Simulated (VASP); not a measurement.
# Gap, carriers and strain in HfS2 (P-3m1)

Wanted: where the band edges of HfS2 lie, how heavy the carriers are and how strain moves the gap. The start is a computed cell from the Materials Project.

Method: PBE; plane waves and PAW (Hf_pv, S), in the first sound run; inputs show where later runs differ, in VASP 6.6.1.

**1. The structure**

It takes space group P-3m1 (No. 164, trigonal). The conventional cell has a = 3.640 Å, b = 3.640 Å, c = 6.056 Å, α = 90.00°, β = 90.00°, γ = 120.00°. Nearest to Hf lie 6 S at 2.54 Å. Nearest to S lie 3 Hf at 2.54 Å. Farther neighbours and most contacts between anions are not listed.

Structure file:

```cif
data_structure
_symmetry_space_group_name_H-M 'P-3m1'
_symmetry_Int_Tables_number 164
_cell_length_a 3.6397
_cell_length_b 3.6397
_cell_length_c 6.0556
_cell_angle_alpha 90.000
_cell_angle_beta 90.000
_cell_angle_gamma 120.000
_cell_volume 69.47
loop_
_atom_site_label
_atom_site_type_symbol
_atom_site_symmetry_multiplicity
_atom_site_Wyckoff_symbol
_atom_site_fract_x
_atom_site_fract_y
_atom_site_fract_z
_atom_site_occupancy
Hf1 Hf 1 a 0.00000 0.00000 0.00000 1
S1 S 2 d 0.66667 0.33333 0.76395 1
```

**2. Relaxation of the atoms**

The cell is kept as given; the atoms are relaxed first, so that no residual force shifts the band edges.

INCAR

```
SYSTEM = HfS2
PREC = Accurate
ENCUT = 400
EDIFF = 1E-06
NELM = 100
ISMEAR = 0
SIGMA = 0.02
LREAL = .FALSE.
ALGO = Normal
GGA = PE
NBANDS = 17
LASPH = .TRUE.
LORBIT = 11
LWAVE = .FALSE.
LCHARG = .FALSE.
KPAR = 4
IBRION = 2
NSW = 40
ISIF = 2
EDIFFG = -0.005
```

POSCAR

```
HfS2
1.0
    3.6396640000      0.0000000000      0.0000000000
   -1.8198320000      3.1520420000      0.0000000000
    0.0000000000      0.0000000000      6.0555620000
Hf S
1 2
Direct
    0.0000000000      0.0000000000      0.0000000000
    0.6666670000      0.3333330000      0.7639520000
    0.3333330000      0.6666670000      0.2360480000
```

KPOINTS

```
Automatic mesh
0
Gamma
8 8 6
0 0 0
```

PAW data sets: Hf_pv and S (PBE family, release 64).

On the command line:

```bash
> mpirun -np 4 vasp_std
```

Output:

```text
[banner, memory and clock lines left out]
running    4 mpi-ranks, on    1 nodes
 distrk:  each k-point on    1 cores,    4 groups
 distr:  one band on    1 cores,    1 groups

 POSCAR found type information on POSCAR HfS
 POSCAR found :  2 types and       3 ions
 LDA part: xc-table for (Slater+PW92), standard interpolation
 POSCAR, INCAR and KPOINTS ok, starting setup
 FFT: planning ... GRIDC
 FFT: planning ... GRID_SOFT
 FFT: planning ... GRID
 WAVECAR not read
 entering main loop
       N       E                     dE             d eps       ncg     rms          rms(c)
DAV:   1     0.829470738082E+02    0.82947E+02   -0.95405E+03  1700   0.928E+02
DAV:   2    -0.198911094790E+02   -0.10284E+03   -0.10033E+03  2240   0.219E+02
DAV:   3    -0.246837564819E+02   -0.47926E+01   -0.47801E+01  2306   0.433E+01
DAV:   4    -0.247414542348E+02   -0.57698E-01   -0.57668E-01  2350   0.555E+00
DAV:   5    -0.247427249819E+02   -0.12707E-02   -0.12706E-02  2411   0.751E-01    0.493E+01
DAV:   6    -0.230054129050E+02    0.17373E+01   -0.48193E+00  1991   0.106E+01    0.367E+01
DAV:   7    -0.229747651923E+02    0.30648E-01   -0.17477E+00  2339   0.757E+00    0.351E+00
DAV:   8    -0.229108343786E+02    0.63931E-01   -0.30792E-01  2042   0.310E+00    0.177E+00
DAV:   9    -0.229081535602E+02    0.26808E-02   -0.26160E-02  2268   0.990E-01    0.760E-01
DAV:  10    -0.229082628000E+02   -0.10924E-03   -0.30314E-03  2185   0.290E-01    0.357E-01
DAV:  11    -0.229083342623E+02   -0.71462E-04   -0.12887E-04  2196   0.800E-02    0.145E-01
DAV:  12    -0.229083374658E+02   -0.32034E-05   -0.24647E-05  2135   0.275E-02    0.286E-02
DAV:  13    -0.229083403169E+02   -0.28512E-05   -0.66950E-06  2054   0.145E-02    0.103E-02
DAV:  14    -0.229083405869E+02   -0.27000E-06   -0.93943E-07  1805   0.620E-03
   1 F= -.22908341E+02 E0= -.22908341E+02  d E =-.229083E+02
 curvature:   0.00 expect dE= 0.000E+00 dE for cont linesearch  0.000E+00
 trial: gam= 0.00000 g(F)=  0.225E-02 g(S)=  0.000E+00 ort = 0.000E+00 (trialstep = 0.100E+01)
 search vector abs. value=  0.225E-02
 bond charge predicted
       N       E                     dE             d eps       ncg     rms          rms(c)
DAV:   1    -0.229095505872E+02   -0.12103E-02   -0.11594E-01  1725   0.155E+00    0.403E-01
DAV:   2    -0.229099409346E+02   -0.39035E-03   -0.50847E-03  2208   0.402E-01    0.243E-01
DAV:   3    -0.229099240978E+02    0.16837E-04   -0.93494E-05  2287   0.612E-02    0.994E-02
DAV:   4    -0.229099214698E+02    0.26280E-05   -0.23412E-05  2183   0.242E-02    0.299E-02
DAV:   5    -0.229099211313E+02    0.33850E-06   -0.74567E-07  1274   0.576E-03
   2 F= -.22909921E+02 E0= -.22909921E+02  d E =-.158054E-02
 trial-energy change:   -0.001581  1 .order   -0.001589   -0.002255   -0.000924
 step:   1.7437(harm=  1.6938)  dis= 0.01286  next Energy=   -22.910261 (dE=-0.192E-02)
 bond charge predicted
       N       E                     dE             d eps       ncg     rms          rms(c)
DAV:   1    -0.229100304948E+02   -0.10902E-03   -0.64409E-02  1713   0.116E+00    0.300E-01
DAV:   2    -0.229102481196E+02   -0.21762E-03   -0.28386E-03  2210   0.300E-01    0.179E-01
DAV:   3    -0.229102386274E+02    0.94923E-05   -0.51006E-05  2265   0.453E-02    0.738E-02
DAV:   4    -0.229102368225E+02    0.18049E-05   -0.13002E-05  2156   0.180E-02    0.222E-02
DAV:   5    -0.229102365538E+02    0.26869E-06   -0.42079E-07  1087   0.433E-03
   3 F= -.22910237E+02 E0= -.22910237E+02  d E =-.189597E-02
 curvature:  -0.84 expect dE=-0.132E-05 dE for cont linesearch -0.132E-05
 trial: gam= 0.00000 g(F)=  0.157E-05 g(S)=  0.000E+00 ort =-0.595E-04 (trialstep = 0.115E+01)
 search vector abs. value=  0.157E-05
 reached required accuracy - stopping structural energy minimisation
```

Elapsed: 27 s, on 4 MPI ranks of Intel Xeon Platinum 8488C (Sapphire Rapids), shared host; peak memory 0.73 GiB.

Lines that name or quote the potential files are left out of all logs, and their timing lines are given in words.

OUTCAR, selected parts (step 2):

```text
ion  position               nearest neighbor table
   1  0.000  0.000  0.000-   2 2.54   3 2.54   2 2.54   3 2.54   2 2.54   3 2.54
   2  0.667  0.333  0.764-   1 2.54   1 2.54   1 2.54
   3  0.333  0.667  0.236-   1 2.54   1 2.54   1 2.54

  LATTYP: Found a hexagonal cell.
 ALAT       =     3.6396640000
 C/A-ratio  =     1.6637695128

 Subroutine GETGRP returns: Found 12 space group operations
 (whereof 12 operations were pure point group operations)

The static configuration has the point symmetry D_3d.

 Found     50 irreducible k-points:

   k-points           NKPTS =     50   k-points in BZ     NKDIM =     50   number of bands    NBANDS=     17

   dimension x,y,z NGX =    24 NGY =   24 NGZ =   40
   dimension x,y,z NGXF=    48 NGYF=   48 NGZF=   80

   ENCUT  =  400.0 eV  29.40 Ry    5.42 a.u.   5.94  5.94  9.88*2*pi/ulx,y,z

   NELECT =      22.0000    total number of electrons

 k-points in reciprocal lattice and weights: Automatic mesh
   0.00000000  0.00000000  0.00000000       0.003
   0.12500000 -0.00000000  0.00000000       0.016
   0.25000000 -0.00000000  0.00000000       0.016
   0.37500000  0.00000000  0.00000000       0.016
   0.50000000 -0.00000000  0.00000000       0.008
   0.12500000  0.12500000  0.00000000       0.016
   0.25000000  0.12500000  0.00000000       0.031
   0.37500000  0.12500000  0.00000000       0.031
   0.25000000  0.25000000  0.00000000       0.016
[...]
0.25000000  0.25000000  0.50000000       0.016
   0.37500000  0.25000000  0.50000000       0.016

 average (electrostatic) potential at core
       1 -39.6286       2 -87.5233       3 -87.5233

 E-fermi :   3.0270

 k-point     1 :       0.0000    0.0000    0.0000
  band No.  band energies     occupation
    ...
      7       0.1910      2.00000
      8       0.1910      2.00000
      9       2.8143      2.00000
     10       2.8447      2.00000
     11       2.8447      2.00000
     12       4.9163      0.00000
     13       4.9163      0.00000
     14       5.5399      0.00000
     15       8.3747      0.00000
     16       8.4002      0.00000
    ...

 k-point     2 :       0.1250   -0.0000    0.0000
  band No.  band energies     occupation
    ...
      7      -0.0219      2.00000
      8       0.2823      2.00000
      9       1.8323      2.00000
     10       2.4530      2.00000
     11       2.8649      2.00000
     12       4.9013      0.00000
     13       5.4000      0.00000
     14       5.8184      0.00000
     15       7.9503      0.00000
     16       8.3684      0.00000
    ...

 k-point     3 :       0.2500   -0.0000    0.0000
  band No.  band energies     occupation
    ...
      7      -0.2834      2.00000
      8       0.3066      2.00000
      9       0.4561      2.00000
     10       1.9134      2.00000
     11       2.4780      2.00000
     12       4.5676      0.00000
     13       6.1417      0.00000
     14       6.3953      0.00000
     15       8.3442      0.00000
     16       8.5720      0.00000
    ...

  Total        0.1665200      0.1665200      0.4294420      0.0000000      0.0000000     -0.0000000
  in kB        3.8403357      3.8403370      9.9039241      0.0000000      0.0000000     -0.0000000
  external PRESSURE =       5.8615323 kB  Pullay stress =       0.0000000 kB

  energy-cutoff  :      400.00
  volume of cell :       69.47
      direct lattice vectors                 reciprocal lattice vectors
     3.639664000  0.000000000  0.000000000     0.274750636  0.158627328  0.000000000
    -1.819832000  3.152042000  0.000000000     0.000000000  0.317254656  0.000000000
     0.000000000  0.000000000  6.055562000     0.000000000  0.000000000  0.165137439

 POSITION                                       TOTAL-FORCE (eV/Angst)
 -----------------------------------------------------------------------------------
      0.00000      0.00000      0.00000         0.000000      0.000000     -0.000000
      1.81983      1.05068      4.61330        -0.000000     -0.000000      0.004033
     -0.00000      2.10136      1.44226         0.000000      0.000000     -0.004033
 -----------------------------------------------------------------------------------
    total drift:                               -0.000000      0.000000      0.000000

  FREE ENERGIE OF THE ION-ELECTRON SYSTEM (eV)
  ---------------------------------------------------
  free  energy   TOTEN  =       -22.9102365538 eV

  energy  without entropy=      -22.9102365538  energy(sigma->0) =      -22.91023655

 reached required accuracy - stopping structural energy minimisation

 total charge
# of ion       s       p       d       tot
------------------------------------------
    1        0.310   6.519   1.426   8.254
    2        1.341   2.427   0.000   3.769
    3        1.341   2.427   0.000   3.769
--------------------------------------------------
tot          2.993  11.374   1.426  15.792

[... 3 further parts left out ...]
```

CONTCAR:

```
HfS2
   1.00000000000000
     3.6396639999999998    0.0000000000000000    0.0000000000000000
    -1.8198319999999999    3.1520419999999998    0.0000000000000000
     0.0000000000000000    0.0000000000000000    6.0555620000000001
  Hf              S
     1     2
Direct
     0.0000000000000000    0.0000000000000000    0.0000000000000000
     0.6666669999999968    0.3333330000000032    0.7618284402026675
     0.3333330000000032    0.6666669999999968    0.2381715597973325
```

The gap is read on the k-mesh alone, so it is an upper bound where the band edges lie off the mesh. Harder data sets than Hf_pv exist (the GW ones), and pressures, volumes and forces can shift noticeably with them. The run keeps the 12 symmetry operations of its start, so it cannot find a distortion of lower symmetry.

Relaxation path:

| step | energy less that of the first step (eV) | largest force (eV/Å) |
| --- | --- | --- |
| 1 | 0.0000 | 0.1529 |
| 2 | -0.0016 | 0.0626 |
| 3 | -0.0019 | 0.0040 |

The atoms that moved most (Å):

| atom | dx | dy | dz | length |
| --- | --- | --- | --- | --- |
| S3 | 0.000 | 0.000 | 0.013 | 0.013 |
| S2 | 0.000 | 0.000 | -0.013 | 0.013 |

The relaxed structure:

```xyz
3
Lattice="3.6397 0.0000 0.0000 -1.8198 3.1520 0.0000 0.0000 0.0000 6.0556" Properties=species:S:1:pos:R:3 pbc="T T T"
Hf    0.0000    0.0000    0.0000
S     1.8198    1.0507    4.6133
S     0.0000    2.1014    1.4423
```

This step gave:

| Quantity | Value |
| --- | --- |
| SCF cycles | 24 |
| electrons | 22 |
| bands | 17 |
| irreducible k-points | 50 |
| symmetry operations | 12 |
| free energy (TOTEN) | -22.91 eV |
| Fermi energy | 3.027 eV |
| pressure | 0.5862 GPa |
| metallic | no |
| valence top at k | 0.125, 0, 0 |
| conduction bottom at k | 0.5, 0, 0.5 |
| least direct gap at k | 0, 0.25, 0.1667 |
| gap on the k-mesh | 1.173 eV |
| least direct gap on the k-mesh | 1.925 eV |

The relaxation ends 0.6 meV an atom lower, with a largest force of 0.0040 eV/Å.

(Continued in part 2 of 10.)

[Lines on the potential files, build, host, timing and source positions are cut from VASP's logs without a mark.]

[Logs are printed without paths, hosts, clocks, repeated set-up lines and the standing remarks that a program may print on its own settings, such as how far it seeks lower states.]

[Hosts, paths, dates, database ids (printed as entryN), source tags and the programs' standing remarks are cut or masked in the printed files.]

[In band tables of VASP the shares of atoms and orbitals are scaled to a sum of 1 inside the atoms' spheres.]

[Gaps and slopes under strain along one axis are those of the sampled path and mesh points; where strain splits equal valleys, another of them can be the edge.]
